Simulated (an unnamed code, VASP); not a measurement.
# TlCl: VASP beside the unnamed code, part 2 of 2

Aim: how closely do two programs agree when they are given the same cell, functional and k mesh? The cell is taken from a series of runs on this material, whose earlier steps may have relaxed, scaled, displaced or heated it; both programs get it as it stands.

VASP 6.6.1 and the unnamed code.

So far: Set-up; VASP: relaxation of cell and atoms, PBE with D4.

### Step 3. The unnamed code: relaxation of cell and atoms, PBE with D4

Level of this step: the unnamed code beside VASP: Kohn-Sham DFT, plane waves, PBE with D4 (unnamed code).

The unnamed code runs on its default PAW (the set named soft_2) files.

The same cell, functional, mesh and smearing now go to the unnamed code, which takes its cutoff from its data sets.

Input file input.yaml:

```yaml
crystal:
  lattice:
    - [3.834, 0.0, 0.0]
    - [0.0, 3.834, 0.0]
    - [0.0, 0.0, 3.834]
  atoms:
    - { symbol: Tl, position: [0.0, 0.0, 0.0] }
    - { symbol: Cl, position: [0.5, 0.5, 0.5] }
kpoints:
  mp_grid: { grid: [6, 6, 6] }
hamiltonian:
  xc: pbe
  dispersion: d4
scf:
  occupations: { method: gaussian, width: 0.02 }
output:
  forces: true
  stress: true
  eigenvalues: true
  write_density: true
  write_potential: true
  elf: true
  volumetric_format: npy
relax:
  adjacent_minimum: "off"
  f_tol: 0.005
  max_steps: 60
  cell: { stress_tol: 0.03 }
```

Started as:

```
dft run input.yaml --threads 4 --pin off --max-ram 8192MiB --backend cpu --events-out ev --progress --plain --runs-dir out
```

Numbers of over 12 decimals in the logs are rounded to 6 here.

Log:

```text
Engine: dft, aarch64-unknown-linux-gnu
Pseudopotentials: kind: paw
Pseudopotential: Tl, paw, valence charge 13, recommended cutoff 420 eV (normal), Tl.paw
Pseudopotential: Cl, paw, valence charge 7, recommended cutoff 420 eV (normal), Cl.paw
Functional definition: PBE
  parameter kappa = 0.804
  parameter beta = 0.066725
  exchange = pbe_x(kappa = kappa, mu = beta*pi^2/3)
  correlation = pbe_c(beta = beta)
Crystal: 2 atoms, lattice volume = 56.358 Å³
Basis set: ecut = 420 eV, 1141 PW (Γ), exchange–correlation on 54×54×54 points (8 copies of the dense FFT grid, shifted against one another)
Bands: 14, of which v1, the nominal top of the filled ones, is band 10 counted from 1 (9 counted from 0)
Symmetry: 48 space group operations
Space group: Pm-3m (ITA 221), of the structure as read, at distance tolerance 3.8e-5 Å
k-points: 20 of 216
Non-local potential: Tl, projectors of the file, l = 0: 2, l = 1: 2, l = 2: 2, l = 3: 1
Non-local potential: Cl, projectors of the file, l = 0: 2, l = 1: 2, l = 2: 2
PAW form: soft (Blöchl's): semilocal exchange-correlation on the pseudo side does not see the compensation charge
PAW one-centre angular grid: Tl, 590 points (default); XC on 64 Gauss nodes
PAW one-centre angular grid: Cl, 110 points (default); XC on 64 Gauss nodes
Initial density: superposition of atomic densities (neutral atoms: chi_scale 0, normalization atom), corrected by the library's trained network
Initial wavefunctions: pseudopotential atomic-orbital guess
Functional: x = pbe(κ = 0.804, μ = 0.219515), c = pbe(β = 0.066725)
SCF iter   1: F=—  HF=-12526.242756 eV  |F-HF|=—  |Δ(HF+E_count)|=         —  Δρ=4.58e-4  dr2=9.89e-5  ethr=1.77e-3  ⟨swp⟩=6.5  Hψ=1597  notcnv=0
preconditioner: auto → none  [insulator: Δε(μ)=2.064 eV  Ē_g=13.440 eV  σ=0.020 eV  W_gap=1.00  n_scr=6 (ndim 8)  ℏωp=22.1 eV  f_vac=0.000  D(μ)=0.00/eV (n_scr^D=0)  ε∞_Penn≈3.7]
SCF iter   2: F=—  HF=-12526.242176 eV  |F-HF|=—  |Δ(HF+E_count)|=   5.80e-4  Δρ=9.33e-4  dr2=9.28e-4  ethr=4.94e-7  ⟨swp⟩=3.0  Hψ=751  notcnv=0
SCF iter   3: F=—  HF=-12526.242013 eV  |F-HF|=—  |Δ(HF+E_count)|=   1.62e-4  Δρ=6.04e-4  dr2=3.90e-4  ethr=4.94e-7  ⟨swp⟩=2.0  Hψ=480  notcnv=0
SCF iter   4: F=—  HF=-12526.241926 eV  |F-HF|=—  |Δ(HF+E_count)|=   8.69e-5  Δρ=2.62e-4  dr2=7.05e-5  ethr=4.94e-7  ⟨swp⟩=2.0  Hψ=480  notcnv=0
SCF iter   5: F=—  HF=-12526.241919 eV  |F-HF|=—  |Δ(HF+E_count)|=   7.66e-6  Δρ=1.70e-4  dr2=1.91e-5  ethr=3.53e-7  ⟨swp⟩=2.0  Hψ=480  notcnv=0
SCF iter   6: F=—  HF=-12526.241942 eV  |F-HF|=—  |Δ(HF+E_count)|=   2.37e-5  Δρ=2.83e-4  dr2=8.00e-5  ethr=9.55e-8  ⟨swp⟩=2.0  Hψ=480  notcnv=0  recentre
SCF iter   7: F=—  HF=-12526.241921 eV  |F-HF|=—  |Δ(HF+E_count)|=   2.13e-5  Δρ=1.11e-4  dr2=1.23e-5  ethr=9.55e-8  ⟨swp⟩=2.0  Hψ=480  notcnv=0
SCF iter   8: F=—  HF=-12526.241918 eV  |F-HF|=—  |Δ(HF+E_count)|=   3.30e-6  Δρ=4.00e-5  dr2=1.66e-6  ethr=6.13e-8  ⟨swp⟩=1.9  Hψ=350  notcnv=0
SCF iter   9: F=—  HF=-12526.241917 eV  |F-HF|=—  |Δ(HF+E_count)|=   4.73e-7  Δρ=1.10e-5  dr2=1.22e-7  ethr=8.30e-9  ⟨swp⟩=2.0  Hψ=330  notcnv=0
SCF iter  10: F=-12526.241917 eV  HF=-12526.241917 eV  |F-HF|=7.28e-12  |Δ(HF+E_count)|=   3.38e-8  Δρ=1.60e-7  dr2=8.35e-12  ethr=5.00e-10  ⟨swp⟩=8.1  Hψ=1487  notcnv=0
WARN: dispersion: an atom stands within reach of a switch of its C6 between two reference coordination numbers of its element: through that C6 alone, e_disp changes by 0.025 eV or more while the distances to its neighbours run over a stretch of 0.05 Å that contains this geometry (sites counted from 0 in the run's list of atoms or, in a supercell that it derives, in that cell's: here a list of 2) — site 0 (Tl): coordination number 1.859 (about 1.39 to 2.33 with every neighbour 0.05 Å farther or nearer), switch near 2.190 between the references 1.735 (weight 0.97) and 2.645 (weight 0.03), e_disp changing by some 0.08 eV. [rest of the remark cut]
SCF 1 converged in 10 iterations: F = -12526.241917 eV  dr2 = 8.35e-12
  greatest PAW one-centre occupation: 0.967 electrons in one spin orbital (limit 2), on the Tl atom at site 0 (counted from 0), in its partial waves of l = 2
relax step   1: F+E_penalty+E_count = -12526.24191736 eV  Δ(F+E_penalty+E_count) = +0.000e0 eV  max|allowed force component| = 7.724e-31 eV/Å  Δτ_max = 0.0000 Å  P = +0.676 GPa  Ω = 56.358 Å³  (10 SCF iters, dr2 threshold 1.00e-7 eV, accepted)
[...]
relax step  10: F+E_penalty+E_count = -12526.39303985 eV  Δ(F+E_penalty+E_count) = -5.697e-4 eV  max|allowed force component| = 1.085e-30 eV/Å  Δτ_max = 0.0000 Å  P = +0.143 GPa  Ω = 61.608 Å³  energy of the carried Pulay correction = -7.189e-4 eV  (4 SCF iters, dr2 threshold 2.00e-7 eV, accepted)
[...]
relax step  11: F+E_penalty+E_count = -12526.39305137 eV  Δ(F+E_penalty+E_count) = -1.151e-5 eV  max|allowed force component| = 6.574e-30 eV/Å  Δτ_max = 0.0000 Å  P = -0.005 GPa  Ω = 61.647 Å³  energy of the carried Pulay correction = -7.238e-4 eV  (3 SCF iters, dr2 threshold 5.09e-8 eV, accepted)
[...]
relax step  12: F+E_penalty+E_count = -12526.39372279 eV  Δ(F+E_penalty+E_count) = -6.714e-4 eV  max|allowed force component| = 1.288e-29 eV/Å  Δτ_max = 0.0000 Å  P = -0.009 GPa  Ω = 61.647 Å³  stress off target by 9.36e-3 GPa  SCF on the basis re-selected at this cell (its energy is not comparable with the rows above)  (6 SCF iters)
basis re-selected at this cell: Δ(F+E_penalty+E_count) = -6.714e-4 eV, ΔP = -0.004 GPa vs the last step (what re-selecting the basis moved, of the pressure what is left beyond the Pulay correction that the steps carried, after the strain that the cell walked since its last selection, with what the two solves' SCF thresholds leave and, on support functions, any second-order correction that the steps lacked; it is no m [...]
SCF converged after 6 iterations
Free energy (F): -12526.393723 eV
Harris-Foulkes:  -12526.393723 eV  (|F-HF|=5.46e-12)
Internal energy: -12526.393723 eV  (E = F + TS)
E sigma→0 (E₀):  -12526.393723 eV
Fermi energy:    5.190911 eV
--- Per-component energies (eV) ---
  E_band       = -57.155453
  E_kinetic    = 491.232719
  E_local      = -1256.642981  (includes V_loc(G=0)·N_el)
  E_nonlocal   = 346.343860
  E_hartree    = 445.626691
  E_xc         = -337.869621
  E_vxc        = -263.645815  (∫ρ·V_xc dr)
  E_paw        = -10820.967132  (= ΣΔE_a)
  E_vpaw       = -265.696756  (= ΣTr[D̂ρ^β])
  E_aug_tail   = 0.000123  (compensation charges beyond the density's cutoff)
  E_ewald      = -1393.327465
  E_disp       = -0.789916  (pairwise vdW)
  E_smearing   = -0.000000  (= −TS)
  E_closure    = 0.000000  (closes the sum)
  Σ components = -12526.393723   (vs F -12526.393723, Δ=0.00e0)
--- Forces (eV/Å), atoms counted from 1 ---
  atom   1  Tl    -0.00000000     0.00000000     0.00000000
  atom   2  Cl     0.00000000     0.00000000     0.00000000
  max |Σ_I F_I| component: 2.47e-29 eV/Å
--- Stress (GPa, compression-positive) ---
       -0.009355       0.000000       0.000000
        0.000000      -0.009355       0.000000
        0.000000       0.000000      -0.009355
  P = ⅓ Tr σ = -0.0094 GPa (-0.094 kbar)
--- Band table (eV; the first three rows and the last of 20) ---
  k-point 0: bands = [... 6 lower, -0.3031, 2.9120, 2.9120, 2.9120, 11.5307, 11.5307, 11.5307, 12.0484]
  k-point 1: bands = [... 6 lower, -0.4519, 2.9959, 2.9959, 3.0626, 9.5761, 11.2930, 11.2930, 12.2243]
  k-point 2: bands = [... 6 lower, -0.7474, 3.1726, 3.1726, 3.5622, 7.4255, 10.8074, 10.8074, 12.7016]
  k-point 19: bands = [... 6 lower, 1.7903, 2.4567, 2.4567, 2.4567, 6.8905, 6.8905, 6.8905, 16.4140]
--- Relaxed structure (11 steps of the walk, 9 accepted, 1 SCFs on fresh bases) ---
  F+E_penalty+E_count = -12526.39372279 eV   max|allowed force component| = 1.288e-29 eV/Å   (the final SCF, on the basis selected at the relaxed cell)
  cell:  # Å, volume = 61.6467 Å³
    - [3.950359, 0, 0]
    - [0, 3.950359, 0]
    - [0, 0, 3.950359]
  atoms:
    - { symbol: Tl, position: [0, 0, 0] }
    - { symbol: Cl, position: [0.500000, 0.500000, 0.500000] }
```

Wall time 5.1 s (4 threads of Arm Neoverse V1, shared host); peak memory 0.33 GiB.

In the SCF lines HF is the Harris–Foulkes energy and dr2 the Hartree energy of the density residual, in eV; the loop may stop once dr2 is under the threshold and the program's other checks hold. Hψ counts applications of the Hamiltonian.

### Step 4. Differences

Known differences besides the potentials themselves: the cutoff is 420 eV in the unnamed code and 600 eV in VASP; the unnamed code adds a Pulay correction to the stress that steers its cell, VASP none. Total energies have different zeros and are not compared.

Compared:

| quantity | unnamed code | VASP | difference |
| --- | --- | --- | --- |
| volume (Å³) | 61.65 | 61.63 | +0.02 % |
| edge a after relaxation, in the typed setting (Å) | 3.950 | 3.950 | +0.01 % |

### Step 5. What came out

```
difference in volume (relaxation of cell and atoms, PBE with D4) : 0.022 %
```

The difference in volume is 0.022 % (relaxation of cell and atoms, PBE with D4), within the 1.2 % picked in this series as the mark of a large difference, as far as the stopping tolerances let one tell. How closely two codes agree says nothing of how well the functional describes the real material.

[Lines on the potential files, build, host, timing and source positions are cut from VASP's logs without a mark.]

[Logs are printed without paths, hosts, clocks, repeated set-up lines and the standing remarks that a program may print on its own settings, such as how far it seeks lower states.]

[Hosts, paths, dates, database ids (printed as entryN), source tags and the programs' standing remarks are cut or masked in the printed files.]

[VASP runs that did not converge can be left out without a line of their own.]
